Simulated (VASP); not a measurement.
# BaTiO3: structure and properties in VASP

Aim: relax BaTiO3 with r2SCAN, compute its properties on that cell and hold them against experiment. The steps: relaxing cell and atoms (r2SCAN), second relaxation, density, ELF and potential (r2SCAN), band structure (r2SCAN), total and projected DOS (r2SCAN), vibrations at Γ (r2SCAN), independent-particle dielectric function (r2SCAN), optical spectrum (r2SCAN), bands along the symmetry lines (r2SCAN + SOC), band structure (HSE06) and band structure (TB-mBJ). Left out of this account: 1 further run (core levels: core levels are not valid at this level). The start is a cell from a database of measured crystal structures.

Method: r2SCAN; plane waves and PAW (Ba_sv, Ti_sv, O), in the first sound run; inputs show where later runs differ, in VASP 6.6.1.

**Measured values to reproduce.**

For BaTiO3, tetragonal perovskite (undoped calcined powder, 300 K), “Bandgap Narrowing of BaTiO3-Based Ferroelectric Oxides through Cobalt Doping for Photovoltaic Applications” (2023, pmc:10745005) gives, by powder XRD, Rietveld refinement: lattice constant a (a = b, x = 0) 3.9943 ± 0.001 Å.

## (1) Set-up

Before any relaxation, the start is as follows. It takes space group P4mm (No. 99, tetragonal). Conventional cell: a = 3.990 Å, b = 3.990 Å, c = 4.023 Å, α = 90.00°, β = 90.00°, γ = 90.00°. Nearest to Ba lie 12 O at 2.80 to 2.87 Å. Nearest to Ti lie 6 O at 1.84 to 2.18 Å. Nearest to O lie 2 Ti at 1.84 to 2.18 Å and 4 Ba at 2.82 Å. Nearest to O lie 2 Ti at 2.00 Å and 4 Ba at 2.80 to 2.87 Å. Farther neighbours and most contacts between anions are not listed.

Structure file:

```cif
data_structure
_symmetry_space_group_name_H-M 'P 1'
_symmetry_Int_Tables_number 1
_cell_length_a 3.9905
_cell_length_b 3.9905
_cell_length_c 4.0230
_cell_angle_alpha 90.000
_cell_angle_beta 90.000
_cell_angle_gamma 90.000
_cell_volume 64.06
loop_
_atom_site_label
_atom_site_type_symbol
_atom_site_fract_x
_atom_site_fract_y
_atom_site_fract_z
_atom_site_occupancy
Ba1 Ba 0.00000 0.00000 0.00000 1
Ti2 Ti 0.50000 0.50000 0.52200 1
O3 O 0.50000 0.50000 0.97900 1
O4 O 0.50000 0.00000 0.48800 1
O5 O 0.00000 0.50000 0.48800 1
```

## (2) Relaxing cell and atoms (r2SCAN)

The start need not lie at this functional's minimum. ISIF = 3 frees volume, shape and positions, and EDIFFG sets the threshold on forces and stress at which the search stops. r2SCAN adds the kinetic-energy density, costs more than a GGA and is run with LASPH.

INCAR reads:

```
SYSTEM = BaTiO3
PREC = Accurate
ENCUT = 520
EDIFF = 1E-06
NELM = 100
ISMEAR = 0
SIGMA = 0.05
LREAL = .FALSE.
ALGO = Normal
METAGGA = R2SCAN
LASPH = .TRUE.
NBANDS = 26
LORBIT = 11
LWAVE = .FALSE.
LCHARG = .FALSE.
KPAR = 4
IBRION = 2
NSW = 60
ISIF = 3
EDIFFG = -0.01
```

POSCAR reads:

```
BaTiO3
1.0
    3.9904800000      0.0000000000      0.0000000000
    0.0000000000      3.9904800000      0.0000000000
    0.0000000000      0.0000000000      4.0230300000
Ba Ti O
1 1 3
Direct
    0.0000000000      0.0000000000      0.0000000000
    0.5000000000      0.5000000000      0.5220000000
    0.5000000000      0.5000000000      0.9790000000
    0.5000000000      0.0000000000      0.4880000000
    0.0000000000      0.5000000000      0.4880000000
```

KPOINTS reads:

```
Automatic mesh
0
Gamma
5 5 5
0 0 0
```

The projector-augmented-wave data sets are Ba_sv, Ti_sv and O (PBE family, release 64).

Run with:

```bash
$ mpirun -np 4 vasp_std
```

Log:

```text
[banner, memory and clock lines left out]
running    4 mpi-ranks, on    1 nodes
 distrk:  each k-point on    1 cores,    4 groups
 distr:  one band on    1 cores,    1 groups

 POSCAR found type information on POSCAR BaTiO
 POSCAR found :  3 types and       5 ions
|                                                                             |
|               ----> ADVICE to this user running VASP <----                  |
|                                                                             |
|     You enforced a specific xc type in the INCAR file but a different       |
|     [... a line on the potential file left out ...]
|     I HOPE YOU KNOW WHAT YOU ARE DOING!                                     |
|                                                                             |

 LDA part: xc-table for (None), standard interpolation
 POSCAR, INCAR and KPOINTS ok, starting setup
 FFT: planning ... GRIDC
 FFT: planning ... GRID_SOFT
 FFT: planning ... GRID
 WAVECAR not read
 entering main loop
       N       E                     dE             d eps       ncg     rms          rms(c)
DAV:   1     0.417779248604E+03    0.41778E+03   -0.21595E+04   936   0.171E+03
DAV:   2    -0.423255585374E+02   -0.46010E+03   -0.44549E+03  1042   0.470E+02
DAV:   3    -0.945531722133E+02   -0.52228E+02   -0.51854E+02  1322   0.150E+02
DAV:   4    -0.969671489411E+02   -0.24140E+01   -0.24093E+01  1384   0.293E+01
DAV:   5    -0.970438374147E+02   -0.76688E-01   -0.76659E-01  1334   0.402E+00    0.234E+01
DAV:   6    -0.735266551054E+02    0.23517E+02   -0.43697E+01  1378   0.748E+01    0.674E+00
DAV:   7    -0.741911368459E+02   -0.66448E+00   -0.48787E+00  1164   0.137E+01    0.508E+00
DAV:   8    -0.742156546079E+02   -0.24518E-01   -0.40772E-01  1182   0.509E+00    0.173E+00
DAV:   9    -0.742451589192E+02   -0.29504E-01   -0.98650E-02  1270   0.223E+00    0.659E-01
DAV:  10    -0.742459649040E+02   -0.80598E-03   -0.59076E-02  1016   0.138E+00    0.426E-01
DAV:  11    -0.742451387811E+02    0.82612E-03   -0.26180E-02  1338   0.145E+00    0.316E-01
DAV:  12    -0.742437188888E+02    0.14199E-02   -0.56584E-03  1392   0.696E-01    0.552E-02
DAV:  13    -0.742437298966E+02   -0.11008E-04   -0.22082E-04  1100   0.120E-01    0.378E-02
DAV:  14    -0.742437074875E+02    0.22409E-04   -0.14729E-04  1166   0.952E-02    0.161E-02
DAV:  15    -0.742437040903E+02    0.33972E-05   -0.19905E-05  1216   0.459E-02    0.407E-03
DAV:  16    -0.742437042253E+02   -0.13500E-06   -0.90206E-07   710   0.769E-03
   1 F= -.74243704E+02 E0= -.74243704E+02  d E =-.742437E+02
 curvature:   0.00 expect dE= 0.000E+00 dE for cont linesearch  0.000E+00
 trial: gam= 0.00000 g(F)=  0.534E-02 g(S)=  0.432E-01 ort = 0.000E+00 (trialstep = 0.100E+01)
 search vector abs. value=  0.486E-01
 bond charge predicted
       N       E                     dE             d eps       ncg     rms          rms(c)
DAV:   1    -0.744752935065E+02   -0.23159E+00   -0.93782E+00  1030   0.339E+01    0.425E+00
DAV:   2    -0.742777394796E+02    0.19755E+00   -0.93667E-01  1074   0.857E+00    0.165E+00
DAV:   3    -0.742408276644E+02    0.36912E-01   -0.24125E-01  1092   0.306E+00    0.391E-01
DAV:   4    -0.742409991229E+02   -0.17146E-03   -0.36866E-02  1264   0.110E+00    0.335E-01
DAV:   5    -0.742414597363E+02   -0.46061E-03   -0.25623E-03  1346   0.439E-01    0.191E-01
DAV:   6    -0.742429464519E+02   -0.14867E-02   -0.45103E-03  1522   0.324E-01    0.129E-01
DAV:   7    -0.742432360323E+02   -0.28958E-03   -0.36208E-04  1226   0.121E-01    0.461E-02
DAV:   8    -0.742432671099E+02   -0.31078E-04   -0.14261E-04  1364   0.698E-02    0.870E-03
DAV:   9    -0.742432657747E+02    0.13352E-05   -0.84331E-06  1180   0.195E-02    0.286E-03
DAV:  10    -0.742432661219E+02   -0.34722E-06   -0.36668E-07   584   0.515E-03
   2 F= -.74243266E+02 E0= -.74243266E+02  d E =0.438103E-03
[... from here on, the cycles between the ionic steps are left out ...]
   3 F= -.74255391E+02 E0= -.74255391E+02  d E =-.116869E-01
   4 F= -.74258109E+02 E0= -.74258109E+02  d E =-.271775E-02
   5 F= -.74259152E+02 E0= -.74259152E+02  d E =-.376093E-02
   6 F= -.74260618E+02 E0= -.74260618E+02  d E =-.146570E-02
   7 F= -.74261292E+02 E0= -.74261292E+02  d E =-.213960E-02
   8 F= -.74262198E+02 E0= -.74262198E+02  d E =-.906162E-03
   9 F= -.74262211E+02 E0= -.74262211E+02  d E =-.919291E-03
  10 F= -.74262111E+02 E0= -.74262111E+02  d E =0.998582E-04
  11 F= -.74262272E+02 E0= -.74262272E+02  d E =-.606439E-04
  12 F= -.74262268E+02 E0= -.74262268E+02  d E =-.568151E-04
  13 F= -.74262269E+02 E0= -.74262269E+02  d E =-.579969E-04
  14 F= -.74262270E+02 E0= -.74262270E+02  d E =-.591441E-04
  15 F= -.74262271E+02 E0= -.74262271E+02  d E =-.596642E-04
  16 F= -.74262271E+02 E0= -.74262271E+02  d E =-.599451E-04
 curvature:  -0.25 expect dE=-0.390E-05 dE for cont linesearch -0.244E-06
 ZBRENT: accuracy reached
 trial: gam=-0.02214 g(F)=  0.153E-04 g(S)=  0.318E-06 ort = 0.173E-04 (trialstep = 0.122E+01)
 search vector abs. value=  0.150E-04
 bond charge predicted
       N       E                     dE             d eps       ncg     rms          rms(c)
DAV:   1    -0.742622639636E+02    0.70604E-05   -0.23809E-03  1108   0.680E-01    0.134E-02
DAV:   2    -0.742622828040E+02   -0.18840E-04   -0.14667E-04   946   0.921E-02    0.832E-03
DAV:   3    -0.742622834243E+02   -0.62029E-06   -0.64316E-06  1276   0.180E-02
  17 F= -.74262283E+02 E0= -.74262283E+02  d E =-.125894E-04
 trial-energy change:   -0.000013  1 .order   -0.000013   -0.000019   -0.000007
 step:   1.9449(harm=  1.9449)  dis= 0.00127  next Energy=   -74.262286 (dE=-0.148E-04)
 reached required accuracy - stopping structural energy minimisation
```

Wall time 4.6 min (4 MPI ranks of Intel Xeon Platinum 8488C (Sapphire Rapids), shared host); peak memory 0.81 GiB.

The logs omit lines about the potential files and the build; timing stands in the text.

Parts of OUTCAR (step 2):

```text
ion  position               nearest neighbor table
   1  0.000  0.000  0.000-   4 2.80   5 2.80   5 2.80   4 2.80   3 2.82   3 2.82   3 2.82   3 2.82
                             4 2.87   5 2.87   4 2.87   5 2.87   2 3.41   2 3.41   2 3.41   2 3.41
   2  0.500  0.500  0.522-   3 1.84   4 2.00   5 2.00   4 2.00   5 2.00   3 2.18   1 3.41   1 3.41
                             1 3.41   1 3.41   1 3.52   1 3.52   1 3.52   1 3.52
   3  0.500  0.500  0.979-   2 1.84   2 2.18   1 2.82   1 2.82   1 2.82   1 2.82
   4  0.500  0.000  0.488-   2 2.00   2 2.00   1 2.80   1 2.80   1 2.87   1 2.87
   5  0.000  0.500  0.488-   2 2.00   2 2.00   1 2.80   1 2.80   1 2.87   1 2.87

  LATTYP: Found a simple tetragonal cell.
 ALAT       =     3.9904800000
 C/A-ratio  =     1.0081569135

 Subroutine GETGRP returns: Found  8 space group operations
 (whereof  8 operations were pure point group operations)

The static configuration has the point symmetry C_4v.

 Found     18 irreducible k-points:

   k-points           NKPTS =     18   k-points in BZ     NKDIM =     18   number of bands    NBANDS=     26

   dimension x,y,z NGX =    30 NGY =   30 NGZ =   30
   dimension x,y,z NGXF=    60 NGYF=   60 NGZF=   60

   ENCUT  =  520.0 eV  38.22 Ry    6.18 a.u.   7.42  7.42  7.48*2*pi/ulx,y,z

   NELECT =      40.0000    total number of electrons

 k-points in reciprocal lattice and weights: Automatic mesh
   0.00000000  0.00000000  0.00000000       0.008
   0.20000000  0.00000000  0.00000000       0.032
   0.40000000  0.00000000  0.00000000       0.032
   0.20000000  0.20000000  0.00000000       0.032
   0.40000000  0.20000000  0.00000000       0.064
   0.40000000  0.40000000  0.00000000       0.032
   0.00000000  0.00000000  0.20000000       0.016
   0.20000000  0.00000000  0.20000000       0.064
   0.40000000  0.00000000  0.20000000       0.064
[...]
0.40000000  0.20000000  0.40000000       0.128
   0.40000000  0.40000000  0.40000000       0.064

 average (electrostatic) potential at core
       1 -38.2578       2 -81.6507       3 -73.6542       4 -73.3952       5 -73.3952

 E-fermi :   3.6869

 k-point     1 :       0.0000    0.0000    0.0000
  band No.  band energies     occupation
    ...
     16       1.9701      2.00000
     17       2.2335      2.00000
     18       2.8274      2.00000
     19       3.0307      2.00000
     20       3.0307      2.00000
     21       5.6976      0.00000
     22       6.1324      0.00000
     23       6.1324      0.00000
     24       7.8045      0.00000
     25       7.9727      0.00000
    ...

 k-point     2 :       0.2000    0.0000    0.0000
  band No.  band energies     occupation
    ...
     16       1.7313      2.00000
     17       2.0419      2.00000
     18       2.3600      2.00000
     19       2.6763      2.00000
     20       2.7804      2.00000
     21       6.1417      0.00000
     22       6.3731      0.00000
     23       6.4292      0.00000
     24       7.9272      0.00000
     25       8.7220      0.00000
    ...

 k-point     3 :       0.4000    0.0000    0.0000
  band No.  band energies     occupation
    ...
     16       1.5868      2.00000
     17       1.6156      2.00000
     18       1.8567      2.00000
     19       2.2351      2.00000
     20       2.3999      2.00000
     21       6.2198      0.00000
     22       7.2268      0.00000
     23       7.2643      0.00000
     24       7.8992      0.00000
     25       9.4937      0.00000
    ...

  Total        0.0068149      0.0068149     -0.0123303      0.0000000      0.0000000      0.0000000
  in kB        0.1667365      0.1667365     -0.3016789      0.0000000      0.0000000      0.0000000
  external PRESSURE =       0.0105981 kB  Pullay stress =       0.0000000 kB

  energy-cutoff  :      520.00
  volume of cell :       65.48
      direct lattice vectors                 reciprocal lattice vectors
     3.987386925  0.000000000  0.000000000     0.250790811  0.000000000  0.000000000
     0.000000000  3.987386925 -0.000000000     0.000000000  0.250790811  0.000000000
     0.000000000 -0.000000000  4.118710171     0.000000000  0.000000000  0.242794457

 POSITION                                       TOTAL-FORCE (eV/Angst)
 -----------------------------------------------------------------------------------
      0.00000     -0.00000      0.02747         0.000000     -0.000000      0.005223
      1.99369      1.99369      2.16307         0.000000      0.000000     -0.002487
      1.99369      1.99369      3.99798         0.000000      0.000000     -0.002450
      1.99369     -0.00000      2.00676         0.000000      0.000000     -0.000143
      0.00000      1.99369      2.00676         0.000000      0.000000     -0.000143
 -----------------------------------------------------------------------------------
    total drift:                                0.000000      0.000000      0.010447

  FREE ENERGIE OF THE ION-ELECTRON SYSTEM (eV)
  ---------------------------------------------------
  free  energy   TOTEN  =       -74.2622834243 eV

  energy  without entropy=      -74.2622834243  energy(sigma->0) =      -74.26228342

 reached required accuracy - stopping structural energy minimisation

 total charge
# of ion       s       p       d       tot
------------------------------------------
    1        2.017   5.666   0.293   7.975
    2        2.213   6.267   1.687  10.167
    3        1.573   3.492   0.000   5.065
    4        1.567   3.496   0.000   5.063
    5        1.567   3.496   0.000   5.063
--------------------------------------------------
tot          8.938  22.417   1.980  33.334

[... 3 further parts left out ...]
```

The gap is read on the k-mesh alone, so it is an upper bound where the band edges lie off the mesh. Harder data sets than Ba_sv exist (the GW ones), and pressures, volumes and forces can shift noticeably with them. The PAW data sets were made with PBE, which is usual practice but a small mismatch for other functionals. The run keeps the 8 symmetry operations of its start, so it cannot find a distortion of lower symmetry.

The steps of the relaxation:

```csv
step,energy less that of the first step (eV),largest force (eV/Å),pressure (GPa),volume (Å³)
1,0.0000,0.2894,2.83,64.06
2,0.0004,0.3900,-3.19,66.18
3,-0.0117,0.1931,-0.25,65.09
4,-0.0144,0.1297,-0.04,65.08
5,-0.0154,0.1450,0.21,65.06
6,-0.0169,0.0913,0.09,65.23
7,-0.0176,0.0814,-0.02,65.42
8,-0.0185,0.0183,-0.17,65.54
9,-0.0185,0.0186,-0.20,65.56
10,-0.0184,0.0318,0.38,65.37
11,-0.0186,0.0165,0.11,65.48
12,-0.0186,0.0165,-0.02,65.51
13,-0.0186,0.0153,-0.02,65.50
14,-0.0186,0.0148,0.00,65.49
15,-0.0186,0.0143,-0.02,65.49
16,-0.0186,0.0141,-0.01,65.49
17,-0.0186,0.0052,0.00,65.48
```

```csv
"conventional cell, symmetrised",before,after,change
a (Å),3.990,3.987,-0.1 %
b (Å),3.990,3.987,-0.1 %
c (Å),4.023,4.119,+2.4 %
volume (Å³/atom),12.81,13.10,+2.2 %
```

The atoms that moved most (Å, as changes of fractional coordinates times the final cell):

```csv
atom,dx,dy,dz,length
O3,0.000,0.000,-0.034,0.034
Ba1,0.000,0.000,0.027,0.027
Ti2,0.000,0.000,0.013,0.013
```

The relaxed structure:

```xyz
5
Lattice="3.9874 0.0000 0.0000 0.0000 3.9874 0.0000 0.0000 0.0000 4.1187" Properties=species:S:1:pos:R:3 pbc="T T T"
Ba    0.0000    0.0000    0.0275
Ti    1.9937    1.9937    2.1631
O     1.9937    1.9937    3.9980
O     1.9937    0.0000    2.0068
O     0.0000    1.9937    2.0068
```

A gap read on the k-mesh alone can miss the band edges.

This step gave:

```yaml
electrons: 40
bands: 26
irreducible_k_points: 18
symmetry_operations: 8
free_energy_toten: -74.2623 eV
fermi_energy: 3.687 eV
pressure: 0.001060 GPa
metallic: no
valence_top_at_k: 0.4, 0.4, 0.2
conduction_bottom_at_k: 0, 0, 0
least_direct_gap_at_k: 0, 0, 0
scf_cycles_over_all_ionic_steps: 106
gap_on_the_k_mesh: 2.369 eV
least_direct_gap_on_the_k_mesh: 2.667 eV
```

It ends with a largest force of 0.005 eV/Å and a pressure of 0.00 GPa. The volume lies +2.2 % from that of the database's start.

[end of part 1 of 7]

[Lines on the potential files, build, host, timing and source positions are cut from VASP's logs without a mark.]

[Logs are printed without paths, hosts, clocks, repeated set-up lines and the standing remarks that a program may print on its own settings, such as how far it seeks lower states.]

[Hosts, paths, dates, database ids (printed as entryN), source tags and the programs' standing remarks are cut or masked in the printed files.]

[A measured line is paired with the nearest computed mode of its activity, which favours agreement.]

[In band tables of VASP the shares of atoms and orbitals are scaled to a sum of 1 inside the atoms' spheres.]
